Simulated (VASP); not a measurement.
# CsBe6Cu (Amm2) in VASP: further runs

CsBe6Cu is run at these levels: PBE; tasks: single point.

All numbers are computed with VASP 6.6.1; they aren't measurements. Logs are shortened: lines on timing, memory, paths and dates and some standing lists are left out, and cuts for length are marked.

## 1. The cell of the first run

Symmetry: Amm2, No. 38, orthorhombic system. Conventional cell: a = 4.361 Å, b = 5.394 Å, c = 16.330 Å, α = 90.00°, β = 90.00°, γ = 90.00°. Cs (site symmetry mm2) has 12 Be at 3.51 to 4.19 Å and 2 Cu at 3.66 Å and 2 Cs at 4.36 Å within 4.6 Å. Be (site symmetry m) has 1 Cu at 2.46 Å and 7 Be at 2.65 to 2.94 Å within 3.2 Å. Within 3.6 Å of Be (site symmetry mm2) lie 6 Be at 2.74 to 2.94 Å and 2 Cu at 2.76 Å. Within 3.6 Å of Be (site symmetry m) lie 2 Cu at 2.57 Å and 7 Be at 2.62 to 2.94 Å and 1 Cs at 3.51 Å. Within 3.7 Å of Be (site symmetry mm2) lie 6 Be at 2.73 to 2.94 Å and 2 Cs at 3.53 Å and 2 Cu at 3.67 Å. Cu (site symmetry mm2) has 8 Be at 2.46 to 2.76 Å within 3.2 Å.

## 2. Single point, PBE (Mg replaced by Be, lengths x 0.867, strained)

File INCAR:

```
SYSTEM = CsBe6Cu
ALGO = Normal
EDIFF = 1E-7
ENCUT = 520
GGA = PE
ISIF = 2
ISMEAR = 0
LASPH = .True.
LCHARG = .False.
LREAL = .False.
LWAVE = .False.
NBANDS = 26
NELM = 100
PREC = Accurate
SIGMA = 0.1
```

File KPOINTS:

```
k-points
0
Gamma
  4 4 4
  0 0 0
```

File POSCAR:

```
CsBe6Cu
1.0
    4.3612067593      0.0000000000      0.0000000000
    0.0000000000      2.6968400392      8.1652279391
    0.0000000000     -2.6968400392      8.1652279391
Cs Be Cu
1 6 1
Direct
    0.5000000000      0.7259230000      0.7259230000
    0.0000000000      0.7759760000      0.2852580000
    0.0000000000      0.2852580000      0.7759760000
    0.0000000000      0.3696700000      0.3696700000
    0.5000000000      0.6821760000      0.1687440000
    0.5000000000      0.1687440000      0.6821760000
    0.5000000000      0.0865760000      0.0865760000
    0.0000000000      0.9056750000      0.9056750000
```

Potentials or basis: VASP PAW PBE potentials, release 64 (Cs_sv, Be, Cu).

The run is started by

```bash
> cat potpaw_PBE.64/Cs_sv/POTCAR potpaw_PBE.64/Be/POTCAR potpaw_PBE.64/Cu/POTCAR > POTCAR
> mpirun -np 1 vasp_std > vasp.out
```

OUTCAR:

```text
SYSTEM = CsBe6Cu
   EDIFF = 1E-7
   ENCUT = 520
   GGA = PE
   ISIF = 2
   ISMEAR = 0
   LASPH = .True.
   LREAL = .False.
   NELM = 100
   PREC = Accurate

 ion  position               nearest neighbor table
   1  0.500  0.726  0.726-
   2  0.000  0.776  0.285-   8 2.46
   3  0.000  0.285  0.776-   8 2.46
   4  0.000  0.370  0.370-
   5  0.500  0.682  0.169-   8 2.57   8 2.57
   6  0.500  0.169  0.682-   8 2.57   8 2.57
   7  0.500  0.087  0.087-
   8  0.000  0.906  0.906-   2 2.46   3 2.46   5 2.57   6 2.57   5 2.57   6 2.57

  LATTYP: Found a base centered orthorhombic cell.
 ALAT       =     5.3936800784
 B/A-ratio  =     3.0277019847
 C/A-ratio  =     0.8085772044

  Lattice vectors:

 A1 = (   0.0000000000,   2.6968400392,  -8.1652279391)
 A2 = (   0.0000000000,   2.6968400392,   8.1652279391)
 A3 = (   4.3612067593,   0.0000000000,   0.0000000000)

Analysis of symmetry for initial positions (statically):
=====================================================================
 Subroutine PRICEL returns:
 Original cell was already a primitive cell.

 Routine SETGRP: Setting up the symmetry group for a
 base centered orthorhombic supercell.

 Subroutine GETGRP returns: Found  4 space group operations
 (whereof  4 operations were pure point group operations)
 out of a pool of  8 trial point group operations.

The static configuration has the point symmetry C_2v.

Analysis of symmetry for dynamics (positions and initial velocities):
=====================================================================
 Subroutine PRICEL returns:
 Original cell was already a primitive cell.

 Routine SETGRP: Setting up the symmetry group for a
 base centered orthorhombic supercell.

 Subroutine GETGRP returns: Found  4 space group operations
 (whereof  4 operations were pure point group operations)
 out of a pool of  8 trial point group operations.

The dynamic configuration has the point symmetry C_2v.

 Subroutine INISYM returns: Found  4 space group operations
 (whereof  4 operations are pure point group operations),
 and found     1 'primitive' translations

----------------------------------------------------------------------------------------

                                     Primitive cell

  volume of cell :     192.0703

  direct lattice vectors                    reciprocal lattice vectors
     4.361206759  0.000000000  0.000000000     0.229294334  0.000000000  0.000000000
     0.000000000  2.696840039  8.165227939     0.000000000  0.185402172  0.061235278
     0.000000000 -2.696840039  8.165227939     0.000000000 -0.185402172  0.061235278

  length of vectors
     4.361206759  8.599063524  8.599063524     0.229294334  0.195252976  0.195252976

  position of ions in fractional coordinates (direct lattice)
     0.500000000  0.725923000  0.725923000
     0.000000000  0.775976000  0.285258000
     0.000000000  0.285258000  0.775976000
     0.000000000  0.369670000  0.369670000
     0.500000000  0.682176000  0.168744000
     0.500000000  0.168744000  0.682176000
     0.500000000  0.086576000  0.086576000
     0.000000000  0.905675000  0.905675000

  ion indices of the primitive-cell ions
   primitive index   ion index
                 1           1
                 2           2
                 3           3
                 4           4
                 5           5
                 6           6
                 7           7
                 8           8

----------------------------------------------------------------------------------------

 KPOINTS: k-points

Automatic generation of k-mesh.
 Grid dimensions read from file:
 generate k-points for:    4    4    4

 Generating k-lattice:

  Cartesian coordinates                     Fractional coordinates (reciprocal lattice)
     0.057323584  0.000000000  0.000000000     0.250000000  0.000000000  0.000000000
     0.000000000  0.046350543  0.015308819     0.000000000  0.250000000  0.000000000
     0.000000000 -0.046350543  0.015308819     0.000000000  0.000000000  0.250000000

  Length of vectors
     0.057323584  0.048813244  0.048813244

  Shift w.r.t. Gamma in fractional coordinates (k-lattice)
     0.000000000  0.000000000  0.000000000

 Subroutine IBZKPT returns following result:
 ===========================================

 Found     21 irreducible k-points:

 Following reciprocal coordinates:
            Coordinates               Weight
  0.000000  0.000000  0.000000      1.000000
  0.250000  0.000000  0.000000      2.000000
  0.500000  0.000000  0.000000      1.000000
  0.000000  0.250000  0.000000      4.000000
  0.250000  0.250000  0.000000      8.000000
  0.500000  0.250000  0.000000      4.000000
[... 13 lines left out ...]
  0.250000  0.500000  0.500000      2.000000
  0.500000  0.500000  0.500000      1.000000
   k-points           NKPTS =     21   k-points in BZ     NKDIM =     21   number of bands    NBANDS=     26
   number of dos      NEDOS =    301   number of ions     NIONS =      8
   total plane-waves  NPLWV = 131072
   dimension x,y,z NGX =    32 NGY =   64 NGZ =   64
   dimension x,y,z NGXF=    64 NGYF=  128 NGZF=  128
   ions per type =               1   6   1
   NGX,Y,Z   is equivalent  to a cutoff of  12.20, 12.37, 12.37 a.u.
   NGXF,Y,Z  is equivalent  to a cutoff of  24.40, 24.75, 24.75 a.u.
 SYSTEM =  CsBe6Cu
   PREC   = accura    normal or accurate (medium, high low for compatibility)
   ISTART =      0    job   : 0-new  1-cont  2-samecut
   ICHARG =      2    charge: 1-file 2-atom 10-const
   ISPIN  =      1    spin polarized calculation?
   LNONCOLLINEAR =      F non collinear calculations
   LSORBIT =      F    spin-orbit coupling
   LASPH  =      T    aspherical Exc in radial PAW
   ENCUT  =  520.0 eV  38.22 Ry    6.18 a.u.   8.11 15.99 15.99*2*pi/ulx,y,z
   NELM   =    100;   NELMIN=  2; NELMDL= -5     # of ELM steps
   EDIFF  = 0.1E-06   stopping-criterion for ELM
   LREAL  =      F    real-space projection
   EDIFFG = 0.1E-05   stopping-criterion for IOM
   NSW    =      0    number of steps for IOM
   IBRION =     -1    ionic relax: 0-MD 1-quasi-New 2-CG
   NFREE  =      0    steps in history (QN), initial steepest desc. (CG)
   ISIF   =      2    stress and relaxation
   ISYM   =      2    0-nonsym 1-usesym 2-fastsym
   POTIM  = 0.5000    time-step for ionic-motion
   TEBEG  =    0.0;   TEEND  =   0.0 temperature during run
   PSTRESS=    0.0 pullay stress
   NELECT =      32.0000    total number of electrons
   NUPDOWN=      -1.0000    fix difference up-down
   EMIN   =  10.00;   EMAX   =-10.00  energy-range for DOS
   EFERMI =   0.00;   METHOD = LEGACY
   ISMEAR =     0;   SIGMA  =   0.10  broadening in eV -4-tet -1-fermi 0-gaus
   EFERMI_NEDOS =   21; number of points for ismear=-14 and -15
   IALGO  =     38    algorithm
   IMIX   =      4    mixing-type and parameters
     AMIX     =   0.40;   BMIX     =  1.00
     AMIX_MAG =   1.60;   BMIX_MAG =  1.00
  volume/ion in A,a.u.               =      24.01       162.02
  Fermi-wavevector in a.u.,A,eV,Ry     =   0.900820  1.702303 11.040814  0.811477
  Thomas-Fermi vector in A             =   2.023825
   LORBIT       =      0    0 simple, 1 ext, 2 COOP (PROOUT), +10 PAW based schemes
   GGA     = PE    functional components
   LHFCALC =     F    Hartree Fock is set to
   AEXX    =    0.0000 exact exchange contribution
   IVDW    =     0    specifies the selected vdW correction
   LEPSILON=     F    determine dielectric tensor
   LRPA    =     F    only Hartree local field effects (RPA)
 non-spin polarized calculation
 Gauss-broadening in eV      SIGMA  =   0.10
  energy-cutoff  :      520.00
  volume of cell :      192.07
 maximum number of plane-waves:      5194
   NGX = 17   NGY = 31   NGZ = 31

 number of electron      31.9999990 magnetization

 Free energy of the ion-electron system (eV)
  ---------------------------------------------------
  ext. energy  EPLUGINS =         0.00000000
  ---------------------------------------------------
  free energy    TOTEN  =       -18.81253964 eV

  energy without entropy =      -18.78154758  energy(sigma->0) =      -18.79704361

 E-fermi :   1.4242     XC(G=0):  -7.8387

 val. band max:        1.4234790517   @ k =   0.5000   0.2500   0.2500
 cond. band min:       1.4416612109   @ k =   0.2500   0.2500   0.0000
 fundamental gap:      0.0181821592
 Fermi energy:         1.4242427633

 k-point     1 :       0.0000    0.0000    0.0000
  band No.  band energies     occupation
      1     -20.7111      2.00000
      2      -7.6607      2.00000
      3      -7.5770      2.00000
      4      -7.3703      2.00000
      5      -5.3860      2.00000
      6      -2.6381      2.00000
[... 18 lines left out ...]
     25       5.3267      0.00000
     26       6.2218      0.00000

 k-point     2 :       0.2500    0.0000    0.0000
  band No.  band energies     occupation
      1     -20.6921      2.00000
      2      -7.6699      2.00000
      3      -7.6000      2.00000
      4      -7.5428      2.00000
      5      -4.9652      2.00000
      6      -2.3970      2.00000
[... 18 lines left out ...]
     25       5.1897      0.00000
     26       5.6803      0.00000

 k-point     3 :       0.5000    0.0000    0.0000
  band No.  band energies     occupation
      1     -20.6730      2.00000
      2      -7.9354      2.00000
      3      -7.5417      2.00000
      4      -7.5081      2.00000
      5      -3.9918      2.00000
      6      -3.4233      2.00000
[... 18 lines left out ...]
     25       5.5112      0.00000
     26       5.5943      0.00000

 k-point     4 :       0.0000    0.2500    0.0000
  band No.  band energies     occupation
      1     -20.7096      2.00000
      2      -7.6499      2.00000
      3      -7.6422      2.00000
      4      -7.3669      2.00000
      5      -5.1040      2.00000
      6      -3.0031      2.00000
[... 18 lines left out ...]
     25       5.4419      0.00000
     26       5.6818      0.00000

 k-point     5 :       0.2500    0.2500    0.0000
  band No.  band energies     occupation
      1     -20.6907      2.00000
      2      -7.6627      2.00000
      3      -7.6033      2.00000
      4      -7.5888      2.00000
      5      -4.6930      2.00000
      6      -2.6766      2.00000
[... 18 lines left out ...]
     25       5.6283      0.00000
     26       5.9652      0.00000

 k-point     6 :       0.5000    0.2500    0.0000
  band No.  band energies     occupation
      1     -20.6716      2.00000
      2      -7.9255      2.00000
      3      -7.5623      2.00000
      4      -7.5320      2.00000
      5      -3.7340      2.00000
      6      -3.1924      2.00000
[... 340 lines left out ...]
 k-point    18 :       0.5000   -0.2500    0.2500
  band No.  band energies     occupation
      1     -20.6702      2.00000
      2      -7.9156      2.00000
      3      -7.6142      2.00000
      4      -7.5227      2.00000
      5      -3.1766      2.00000
      6      -2.7733      2.00000
[... 18 lines left out ...]
     25       6.2964      0.00000
     26       6.5810      0.00000

 k-point    19 :       0.0000    0.5000    0.5000
  band No.  band energies     occupation
      1     -20.7111      2.00000
      2      -7.6884      2.00000
      3      -7.5772      2.00000
      4      -7.3702      2.00000
      5      -5.2219      2.00000
      6      -2.9630      2.00000
[... 18 lines left out ...]
     25       6.4279      0.00000
     26       6.6797      0.00000

 k-point    20 :       0.2500    0.5000    0.5000
  band No.  band energies     occupation
      1     -20.6921      2.00000
      2      -7.6688      2.00000
      3      -7.6164      2.00000
      4      -7.5431      2.00000
      5      -4.8569      2.00000
      6      -2.5971      2.00000
[... 18 lines left out ...]
     25       5.3575      0.00000
     26       5.7818      0.00000

 k-point    21 :       0.5000    0.5000    0.5000
  band No.  band energies     occupation
      1     -20.6730      2.00000
      2      -7.9330      2.00000
      3      -7.5488      2.00000
      4      -7.5083      2.00000
      5      -4.0307      2.00000
      6      -3.2958      2.00000
[... 18 lines left out ...]
     25       4.8125      0.00000
     26       6.2822      0.00000

------------------------ aborting loop because EDIFF is reached ----------------------------------------

  FORCE on cell =-STRESS in cart. coord.  units (eV):
  Direction    XX          YY          ZZ          XY          YZ          ZX
  --------------------------------------------------------------------------------------
  -------------------------------------------------------------------------------------
  Total      -14.6160455    -16.6251362     -6.4450796      0.0000000      0.0000000      0.0000000
  in kB     -121.9214994   -138.6805713    -53.7624061      0.0000000      0.0000000      0.0000000
  external PRESSURE =    -104.7881589 kB  Pullay stress =       0.0000000 kB

 VOLUME and BASIS-vectors are now :
 -----------------------------------------------------------------------------
  energy-cutoff  :      520.00
  volume of cell :      192.07
      direct lattice vectors                 reciprocal lattice vectors
     4.361206759  0.000000000  0.000000000     0.229294334  0.000000000  0.000000000
     0.000000000  2.696840039  8.165227939     0.000000000  0.185402172  0.061235278
     0.000000000 -2.696840039  8.165227939     0.000000000 -0.185402172  0.061235278

 POSITION                                       TOTAL-FORCE (eV/Angst)
 -----------------------------------------------------------------------------------
      2.18060      0.00000     11.85465         0.000000      0.000000     -0.252116
      0.00000      1.32339      8.66522         0.000000      0.482495     -0.471250
      0.00000     -1.32339      8.66522         0.000000     -0.482495     -0.471250
      0.00000      0.00000      6.03688         0.000000      0.000000      1.775471
      2.18060      1.38464      6.94796         0.000000     -0.174637      0.252355
      2.18060     -1.38464      6.94796         0.000000      0.174637      0.252355
      2.18060      0.00000      1.41383         0.000000      0.000000     -1.813561
      0.00000      0.00000     14.79009         0.000000      0.000000      0.727996
 -----------------------------------------------------------------------------------
    total drift:                                0.000000     -0.000000     -0.000707

  FREE ENERGIE OF THE ION-ELECTRON SYSTEM (eV)
  ---------------------------------------------------
  free  energy   TOTEN  =       -18.8125396378 eV

  energy  without entropy=      -18.7815475762  energy(sigma->0) =      -18.79704361
```

Wall time 77 s (1 thread of Intel Xeon 6975P-C (Granite Rapids), shared host); peak memory 0.42 GiB.

What came out:

| Quantity | Value |
| --- | --- |
| Free energy | -18.8125 eV |
| Pressure | -10.5 GPa |
| Largest force | 1.814 eV/Å |
| Band gap on the k mesh | zero (bands 16 and 17 overlap by 1.06 eV) |

Forces on the atoms (eV/Å):
```
Cs   0.000  0.000 -0.252
Be   0.000  0.482 -0.471
Be   0.000 -0.482 -0.471
Be   0.000  0.000  1.775
Be   0.000 -0.175  0.252
Be   0.000  0.175  0.252
Be   0.000  0.000 -1.814
Cu   0.000  0.000  0.728
```

Levels at points of the mesh, in eV from the Fermi level:
| k point | band 12 | band 13 | band 14 | band 15 | band 16 | band 17 | band 18 | band 19 | band 20 | band 21 |
| --- | --- | --- | --- | --- | --- | --- | --- | --- | --- | --- |
| (0.00, 0.00, 0.00) | -2.08 | -1.90 | -1.71 | -0.85 | 0.22 | 0.30 | 1.41 | 1.47 | 2.04 | 2.36 |
| (0.50, 0.00, 0.00) | -2.32 | -1.92 | -1.20 | -0.84 | -0.67 | -0.08 | -0.02 | 0.17 | 1.88 | 2.51 |
| (0.00, 0.50, 0.00) | -2.61 | -2.16 | -0.35 | 0.06 | 0.35 | 0.87 | 1.90 | 2.05 | 2.32 | 2.45 |
| (0.50, 0.50, 0.00) | -2.78 | -2.29 | -1.71 | -1.50 | -1.09 | -0.58 | 0.67 | 1.17 | 1.60 | 2.79 |
| (0.00, 0.50, 0.50) | -2.00 | -1.83 | -0.90 | -0.87 | -0.08 | 0.41 | 0.78 | 1.51 | 1.68 | 2.04 |
| (0.50, 0.50, 0.50) | -2.22 | -2.16 | -1.21 | -0.90 | -0.65 | -0.03 | 0.00 | 0.77 | 1.99 | 2.19 |

Caveat: the k points lie up to 0.36 Å⁻¹ apart, too coarse for converged energies and pressures of a metal; the cell differs from its parent crystal (Mg replaced by Be, lengths x 0.867, strained); spin-orbit coupling is left out, which moves the levels of the heavy elements; forces of over 1 eV/Å act on the atoms, so gaps and moduli don't describe the material at rest.

## 3. Single point, PBE (Mg replaced by Be, lengths x 0.867, strained)

File INCAR:

```
PREC = Accurate
ENCUT = 520
EDIFF = 1E-7
ISMEAR = 0
SIGMA = 0.1
LREAL = F
LASPH = T
NELM = 100
ALGO = Normal
ISIF = 2
LWAVE = F
LCHARG = F
GGA = PE
NBANDS = 26
```

File KPOINTS:

```
Automatic mesh
0
Gamma
  8 8 8
```

POSCAR is that of step 2.

Potentials or basis: VASP PAW PBE potentials, release 64 (Cs_sv, Be, Cu).

The run is started by

```bash
> cat potpaw_PBE.64/Cs_sv/POTCAR potpaw_PBE.64/Be/POTCAR potpaw_PBE.64/Cu/POTCAR > POTCAR
> mpirun -np 1 vasp_std > vasp.out
```

It took 5.8 min on 1 thread of Intel Xeon 6975P-C (Granite Rapids), shared host; peak memory 0.73 GiB.

The run converged. Its results:

- Free energy: -18.8845 eV
- Pressure: -10.5 GPa
- Largest force: 1.836 eV/Å
- Band gap on the k mesh: zero (bands 16 and 17 overlap by 1.27 eV)

Forces in eV/Å, atoms in the order of the input:
```
Cs   0.000  0.000 -0.266
Be   0.000  0.420 -0.521
Be   0.000 -0.420 -0.521
Be   0.000  0.000  1.836
Be   0.000 -0.014  0.279
Be   0.000  0.014  0.279
Be   0.000  0.000 -1.821
Cu   0.000  0.000  0.734
```

Stress tensor (GPa, compression positive):
```
-12.85   0.00   0.00
  0.00 -12.97   0.00
  0.00   0.00  -5.58
```

Levels at points of the mesh, in eV from the Fermi level:
| k point | band 13 | band 14 | band 15 | band 16 | band 17 | band 18 | band 19 | band 20 |
| --- | --- | --- | --- | --- | --- | --- | --- | --- |
| (0.00, 0.00, 0.00) | -1.88 | -1.67 | -0.82 | 0.24 | 0.34 | 1.43 | 1.50 | 2.05 |
| (0.50, 0.00, 0.00) | -1.91 | -1.17 | -0.80 | -0.62 | -0.06 | -0.02 | 0.18 | 1.91 |
| (0.00, 0.50, 0.00) | -2.12 | -0.33 | 0.10 | 0.36 | 0.89 | 1.94 | 2.08 | 2.34 |
| (0.50, 0.50, 0.00) | -2.25 | -1.68 | -1.47 | -1.06 | -0.57 | 0.68 | 1.18 | 1.62 |
| (0.00, 0.50, 0.50) | -1.78 | -0.87 | -0.87 | -0.07 | 0.42 | 0.81 | 1.52 | 1.72 |
| (0.50, 0.50, 0.50) | -2.12 | -1.18 | -0.87 | -0.59 | -0.01 | 0.01 | 0.78 | 2.00 |

Caveat: the cell differs from its parent crystal (Mg replaced by Be, lengths x 0.867, strained); the cell stands under tension; spin-orbit coupling is left out, which moves the levels of the heavy elements; forces of over 1 eV/Å act on the atoms, so gaps and moduli don't describe the material at rest.
